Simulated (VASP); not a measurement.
# H-terminated Si(111): relaxation, ionisation energy and affinity, part 3 of 3

Where do the bulk band edges lie against the vacuum outside H-terminated Si(111)?

VASP 6.6.1, plane waves and PAW; the level of theory is named at each step.

So far, gap on the k-mesh (eV): step 3 (band edges of the bulk) 0.466.

### Step 5. Vacuum level and density of states

Level of this step: PBEsol; plane waves and PAW (Si, H) (VASP).

A static run writes the electrostatic potential without exchange and correlation (LVHAR), which is flat in the vacuum and gives the level to count from. The dipole correction cancels the field that unlike faces would set up across the vacuum.

Input file INCAR:

```
SYSTEM = Si5H
PREC = Normal
ENCUT = 320
EDIFF = 1E-06
NELM = 120
ISMEAR = 0
SIGMA = 0.03
LREAL = .FALSE.
ALGO = Fast
GGA = PS
NBANDS = 33
LORBIT = 11
LWAVE = .FALSE.
LCHARG = .TRUE.
KPAR = 4
IDIPOL = 3
LDIPOL = .TRUE.
DIPOL = 0.5 0.5 0.5
LVHAR = .TRUE.
LVACPOTAV = .TRUE.
NEDOS = 1500
```

Input file POSCAR:

```
Si5H
1.0
    3.8457604227      0.0000000000      0.0000000000
    1.9228802113      3.3305262229      0.0000000000
    0.0000000000      0.0000000000     32.2852135038
Si H
10 2
Direct
    0.3333333300      0.3333333300      0.2940355004
    0.6666666700      0.6666666700      0.3175972484
    0.6666666700      0.6666666700      0.3905053970
    0.0000000000      0.0000000000      0.4148949598
    0.0000000000      0.0000000000      0.4878364631
    0.3333333300      0.3333333300      0.5121635369
    0.3333333300      0.3333333300      0.5851050402
    0.6666666700      0.6666666700      0.6094946030
    0.6666666700      0.6666666700      0.6824027516
    0.0000000000      0.0000000000      0.7059644996
    0.3333333300      0.3333333300      0.2472388088
    0.0000000000      0.0000000000      0.7527611912
```

Input file KPOINTS:

```
Automatic mesh
0
Gamma
9 9 1
0 0 0
```

Input file KPOINTS_OPT:

```
Line mode
14
Line-mode
Reciprocal
  0.00000000   0.00000000   0.00000000 GAMMA
  0.00000000  -0.50000000   0.00000000 M

  0.00000000  -0.50000000   0.00000000 M
  0.33333333  -0.33333333   0.00000000 K

  0.33333333  -0.33333333   0.00000000 K
  0.00000000   0.00000000   0.00000000 GAMMA
```

Potentials, in the order of the species: Si and H (PBE family, release 64).

Launch:

```console
$ mpirun -np 4 vasp_std
```

Log:

```text
[... set-up lines as in an earlier step ...]
 entering main loop
       N       E                     dE             d eps       ncg     rms          rms(c)
DAV:   1     0.124237925644E+03    0.12424E+03   -0.11252E+04   792   0.661E+02
DAV:   2    -0.531622054632E+02   -0.17740E+03   -0.17072E+03  1098   0.147E+02
DAV:   3    -0.649380839737E+02   -0.11776E+02   -0.11623E+02   966   0.382E+01
DAV:   4    -0.653542421841E+02   -0.41616E+00   -0.41529E+00  1279   0.850E+00
DAV:   5    -0.653624495478E+02   -0.82074E-02   -0.82049E-02  1128   0.113E+00    0.121E+01
RMM:   6    -0.642337052888E+02    0.11287E+01   -0.50712E-01   808   0.232E+00    0.721E+00
RMM:   7    -0.636978131317E+02    0.53589E+00   -0.13017E+00   894   0.383E+00    0.569E-01
RMM:   8    -0.636963428437E+02    0.14703E-02   -0.11682E-01   957   0.133E+00    0.243E-01
RMM:   9    -0.636979098810E+02   -0.15670E-02   -0.28498E-02  1059   0.652E-01    0.261E-01
RMM:  10    -0.636984683955E+02   -0.55851E-03   -0.62282E-03  1175   0.303E-01    0.303E-01
RMM:  11    -0.636974569070E+02    0.10115E-02   -0.25838E-03   956   0.160E-01    0.386E-01
RMM:  12    -0.636973299628E+02    0.12694E-03   -0.82765E-04  1041   0.921E-02    0.671E-01
RMM:  13    -0.637016430115E+02   -0.43130E-02   -0.11010E-02  1338   0.307E-01    0.168E+00
RMM:  14    -0.637000978622E+02    0.15451E-02   -0.12380E-03   919   0.114E-01    0.110E+00
RMM:  15    -0.636996061711E+02    0.49169E-03   -0.42231E-04   925   0.605E-02    0.854E-01
RMM:  16    -0.636999820305E+02   -0.37586E-03   -0.35863E-05   921   0.240E-02    0.934E-01
RMM:  17    -0.636997107962E+02    0.27123E-03   -0.25880E-03  1424   0.124E-01    0.175E-01
RMM:  18    -0.636997466868E+02   -0.35891E-04   -0.23614E-05  1010   0.213E-02    0.201E-01
RMM:  19    -0.636999451863E+02   -0.19850E-03   -0.15741E-05   998   0.147E-02    0.159E-01
RMM:  20    -0.637001242365E+02   -0.17905E-03   -0.18510E-04  1291   0.338E-02    0.255E-02
RMM:  21    -0.637001513267E+02   -0.27090E-04   -0.45487E-06   917   0.942E-03    0.167E-02
RMM:  22    -0.637001906399E+02   -0.39313E-04   -0.25316E-06   798   0.606E-03    0.496E-03
RMM:  23    -0.637001962812E+02   -0.56413E-05   -0.54583E-07   655   0.322E-03    0.256E-03
RMM:  24    -0.637002027039E+02   -0.64227E-05   -0.35464E-07   678   0.212E-03    0.523E-03
RMM:  25    -0.637002082095E+02   -0.55056E-05   -0.44453E-07   618   0.199E-03    0.307E-03
RMM:  26    -0.637002106643E+02   -0.24548E-05   -0.44165E-08   381   0.995E-04    0.186E-03
RMM:  27    -0.637002132347E+02   -0.25704E-05   -0.89750E-08   467   0.111E-03    0.107E-03
RMM:  28    -0.637002136635E+02   -0.42877E-06   -0.23736E-08   293   0.909E-04
 -----------------------------------------------------------------------------
|                                                                             |
|           W    W    AA    RRRRR   N    N  II  N    N   GGGG   !!!           |
|           W    W   A  A   R    R  NN   N  II  NN   N  G    G  !!!           |
|           W    W  A    A  R    R  N N  N  II  N N  N  G       !!!           |
|           W WW W  AAAAAA  RRRRR   N  N N  II  N  N N  G  GGG   !            |
|           WW  WW  A    A  R   R   N   NN  II  N   NN  G    G                |
|           W    W  A    A  R    R  N    N  II  N    N   GGGG   !!!           |
|                                                                             |
|     Did not find any points to average over, which means that no vacuum     |
|     field-free region was found. Please increase the size of  your cell     |
|     in the dimension of the dipole correction to obtain accurate            |
|     workfunction values.                                                    |
|                                                                             |
 -----------------------------------------------------------------------------

   1 F= -.63700214E+02 E0= -.63700214E+02  d E =-.275326E-11
 Start KPOINTS_OPT (optional k-point list driver)
k-point batch [1-12\42]
       N       E                     dE             ncg
DAV:   1     0.980203417498E+02   -0.41171E+04      792
DAV:   2    -0.191958151391E+04   -0.20176E+04     1086
DAV:   3    -0.208428913258E+04   -0.16471E+03     1006
DAV:   4    -0.209029157146E+04   -0.60024E+01     1247
DAV:   5    -0.209039218212E+04   -0.10061E+00     1160
DAV:   6    -0.209039693737E+04   -0.47552E-02     1264
DAV:   7    -0.209039713138E+04   -0.19401E-03     1176
DAV:   8    -0.209039714490E+04   -0.13518E-04     1120
DAV:   9    -0.209039714589E+04   -0.99719E-06      840
[...]
k-point batch [37-42\42]
       N       E                     dE             ncg
DAV:   1     0.498369220485E+04   -0.43240E+03      396
DAV:   2     0.395785401467E+04   -0.10258E+04      515
DAV:   3     0.386397267151E+04   -0.93881E+02      520
DAV:   4     0.386007340477E+04   -0.38993E+01      688
DAV:   5     0.386003327905E+04   -0.40126E-01      584
DAV:   6     0.386003130594E+04   -0.19731E-02      688
DAV:   7     0.386003119745E+04   -0.10848E-03      600
DAV:   8     0.386003118852E+04   -0.89356E-05      624
DAV:   9     0.386003118787E+04   -0.65125E-06      488
```

It took 76 s on 4 MPI ranks of Intel Xeon Platinum 8488C (Sapphire Rapids), shared host; peak memory 1.1 GiB.

Parts of OUTCAR (step 5):

```text
   NELECT =      42.0000    total number of electrons

 E-fermi :   0.5468

 k-point     1 :       0.0000    0.0000    0.0000
  band No.  band energies     occupation
    ...
     17      -0.1768      2.00000
     18       0.1497      2.00000
     19       0.1497      2.00000
     20       0.4166      2.00000
     21       0.4166      2.00000
     22       2.0224      0.00000
     23       2.1874      0.00000
     24       2.4471      0.00000
     25       2.7788      0.00000
     26       3.0049      0.00000
    ...

  Total       -0.4139756     -0.4139756     -0.7299010      0.0000000     -0.0000000     -0.0000000
  in kB       -1.6039344     -1.6039344     -2.8279763      0.0000000     -0.0000000     -0.0000000
  external PRESSURE =      -2.0119484 kB  Pullay stress =       0.0000000 kB

 POSITION                                       TOTAL-FORCE (eV/Angst)
 -----------------------------------------------------------------------------------
      1.92288      1.11018      9.49300         0.000000      0.000000     -0.006549
      3.84576      2.22035     10.25369         0.000000      0.000000      0.019253
      3.84576      2.22035     12.60755         0.000000      0.000000     -0.002636
      0.00000      0.00000     13.39497         0.000000      0.000000     -0.008684
      0.00000      0.00000     15.74990         0.000000      0.000000     -0.001827
      1.92288      1.11018     16.53531         0.000000     -0.000000      0.001827
      1.92288      1.11018     18.89024        -0.000000     -0.000000      0.008684
      3.84576      2.22035     19.67766        -0.000000      0.000000      0.002636
      3.84576      2.22035     22.03152        -0.000000     -0.000000     -0.019253
      0.00000      0.00000     22.79221        -0.000000     -0.000000      0.006549
      1.92288      1.11018      7.98216         0.000000     -0.000000      0.020348
      0.00000      0.00000     24.30306         0.000000      0.000000     -0.020348
 -----------------------------------------------------------------------------------
    total drift:                                0.000000      0.000000      0.000005

  FREE ENERGIE OF THE ION-ELECTRON SYSTEM (eV)
  ---------------------------------------------------
  free  energy   TOTEN  =       -63.7002136635 eV

  energy  without entropy=      -63.7002136635  energy(sigma->0) =      -63.70021366

 vacuum level on the upper side and lower side of the slab         5.111         5.111

[... 9 parts as in an earlier step ...]

[... 9 further parts left out ...]
```

This step gave:

```yaml
electronic_cycles: 28
fermi_energy: 0.5468 eV
least_gap_on_mesh_and_path: 0.7765 eV
least_direct_gap_on_mesh_and_path: 1.606 eV
vacuum_levels: 5.111, 5.111 eV
ionisation_potentials_of_the_upper_and_lower_face: 4.694, 4.694 eV
electron_affinities_of_the_upper_and_lower_face: 3.918, 3.918 eV
```

Electronic bands along the path, in eV, zero at the valence-band top; v1 is the highest filled band, c1 the lowest empty one:

```
          point     v4     v3     v2     v1    c1    c2    c3    c4
              Γ  -0.27  -0.27   0.00   0.00  1.61  1.77  2.03  2.36
0.46 of the way  -1.39  -0.96  -0.95  -0.62  1.42  1.68  2.03  2.36
              M  -2.05  -1.60  -1.54  -1.24  0.79  1.07  1.18  1.57
0.46 of the way  -2.57  -2.47  -1.94  -1.60  1.34  2.33  2.55  2.62
              K  -2.53  -2.30  -2.30  -2.18  1.97  1.97  2.08  3.01
0.46 of the way  -2.08  -2.06  -1.75  -0.91  2.21  2.22  3.03  3.05
              Γ  -0.27  -0.27   0.00   0.00  1.61  1.77  2.03  2.36
```

Of the projections kept (Si, H), the largest for each band there; the rest of the weight can lie on other orbitals:

```
point       v4       v3       v2       v1       c1       c2       c3       c4
    Γ  Si 1.00  Si 1.00  Si 1.00  Si 1.00  Si 1.00  Si 0.99  Si 0.97  Si 0.97
    M  Si 1.00  Si 1.00  Si 0.94  Si 1.00  Si 1.00  Si 1.00  Si 0.94  Si 1.00
    K  Si 1.00  Si 0.98  Si 0.98  Si 1.00  Si 0.93  Si 0.93  Si 1.00  Si 0.86
    Γ  Si 1.00  Si 1.00  Si 1.00  Si 1.00  Si 1.00  Si 0.99  Si 0.97  Si 0.97
```

The planar average of the electrostatic potential oscillates, so the rows of the table below give means over windows of 3.14 Å about each position, cut where the curve ends. Its maxima inside the range that stand out by 2 % of the span (Å: eV): 11.4: 2.02, 14.6: 2.04, 17.7: 2.04, 20.9: 2.02. Its minima: 9.9: -13.8, 13.0: -13.4, 16.1: -13.4, 19.3: -13.4, 22.4: -13.8.

Zero at the Fermi level. Table of planar average of the electrostatic potential by height; means over each step:

height (Å), planar average of the electrostatic potential (eV) and a bar from the least value:
```
     1.57        4.6 ##############################
     4.71        4.6 ##############################
     7.85        1.5 #####################
    10.99       -5.9 
    14.13       -5.8 
    17.27       -5.8 
    20.41       -5.8 
    23.55       -3.4 #######
    26.69        4.5 ##############################
    29.83        4.6 ##############################
```

Density of states in the PAW spheres, an atom over height of the layer and energy from the Fermi level.

Ten even steps from '0' (0.000 states/eV) to '9' (0.341 states/eV), each cell a mean:
```
000000000000
000000000000
010010010010
022233332220
044565565440
056566665650
169979979961
189987789981
267886688762
266667766662
475456654574
586344443685
575555555575
000110011000
211222222112
112324423211
122221122221
245443344542
268877778862
145365563541
011111111110
031111111130
```
Columns: height of the layer (Å) from 8 to 24.3 (not evenly spaced); rows upwards: energy from the Fermi level (eV) from -7.9 to 0.5.

Electrostatic potential energy in the ca plane at fractional y = 0.000, with atoms of Si and H within 0.2 Å of it. With pseudopotentials it is smooth inside the atoms' cores, unlike the true potential.

Ten even steps from '0' (-56 eV) to '9' (5 eV), each cell a mean:
```
99999999999999999999999999999999850004872001
99999999999999999999999999999999985347887436
99999999999999999999999999999999998889998888
99999999999999999999999988899999989999999999
99999999999999999999999988889999888999999998
99999999999999999999999988889999889999999998
99999999999999999999999999999999998899999989
99999999999999999999999999999999987778998778
99999999999999999999999999999999972016884003
99999999999999999999999999999999850003871000
```
Columns run along c (16.0 Å, from fractional 0.02 to 0.52 of the cell; values clipped at the 3rd and 97th percentile), rows up along a (3.8 Å). Atoms in or near the plane, at fractional coordinates: Si at (0.41, 0.00), Si at (0.49, 0.00).

Valence density in the ca plane at fractional y = 0.000, with atoms of Si and H within 0.2 Å of it. It is the smooth field of the valence electrons, not physical close to the nuclei.

Ten even steps from '0' (-0.09 e/Å³) to '9' (0.55 e/Å³), each cell a mean:
```
11111111111111111111111112211112465248997336
11111111111111111111111222222222468766666678
11111111111111111111112234432223467654334577
11111111111111111111122467753323455432223455
11111111111111111111223579974333444432222344
11111111111111111111223478864333445432222345
11111111111111111111122345543223456543223466
11111111111111111111112233322222467765445677
11111111111111111111111122221122467567777567
11111111111111111111111111111112463039997105
```
Columns run along c (16.0 Å, from fractional 0.02 to 0.52 of the cell), rows up along a (3.8 Å). Atoms in or near the plane, at fractional coordinates: Si at (0.41, 0.00), Si at (0.49, 0.00).

The map of layer states is cut here 0.5 eV above the Fermi level, so it leaves out the states above that.

The vacuum level lies 4.69 eV above the highest filled level at the upper face; both faces agree, as the slab has next to no dipole.

The program found no field-free point at its default tolerance, but its printed level agrees with the flat part of the planar average.

### Step 6. Lining up bulk and slab

This step: band edges against the vacuum, PBEsol; plane waves and PAW (VASP 6.6.1).

Derived from the runs above.

Numbers from this step:

```yaml
ionisation_energy: 4.597 eV
offset_spread: 0.003100 eV
bulk_gap: 0.4662 eV
slab_gap: 0.7765 eV
electron_affinity: 4.131 eV
```

The averaged core potentials of the four middle atoms lie -5.232 eV from those of the bulk run. The bulk valence top (5.746 eV), moved by that offset, is taken from the upper vacuum level (5.111 eV).

### Step 7. Summary of results

* ionisation energy: 4.60 eV
* electron affinity: 4.13 eV

The bulk valence-band top lies 4.60 eV below the vacuum of H-terminated Si(111), and the conduction-band bottom 4.13 eV. The slab's least gap is 0.78 eV, against 0.47 eV in the bulk. Confinement widens it, surface states can narrow it, and the two gaps need not lie at the same wave vector; the faces' own affinities count to the slab's lowest empty state. The offsets of the four middle atoms spread by 0.00 eV; a shift common to all four would not show in it. The bulk edges are read on a mesh, so a band minimum between its points makes the gap too large and the affinity too small. One thickness was run. Semilocal band edges put the valence top too high and the gap too small.

Comparison with the measured values:

| quantity | measured | PBEsol |
| --- | --- | --- |
| band gap (gap on the k-mesh) (eV) | 1.12 | 0.47 (-0.65 eV) |

Measured values from pmc:6179974 (2018).

**Verdict.** The band gap is off by -0.65 eV. Local and semilocal functionals usually give gaps below the measured ones. The computed gap is read on a k-mesh, which can miss the band edges. An optical gap can lie under the band gap by the exciton's binding. Zero-point and thermal motion shift the measured gap.

[Lines on the potential files, build, host, timing and source positions are cut from VASP's logs without a mark.]

[Logs are printed without paths, hosts, clocks, repeated set-up lines and the standing remarks that a program may print on its own settings, such as how far it seeks lower states.]

[Hosts, paths, dates, database ids (printed as entryN), source tags and the programs' standing remarks are cut or masked in the printed files.]

[Runs that stopped without an error message from VASP are left out.]

[In band tables of VASP the shares of atoms and orbitals are scaled to a sum of 1 inside the atoms' spheres.]
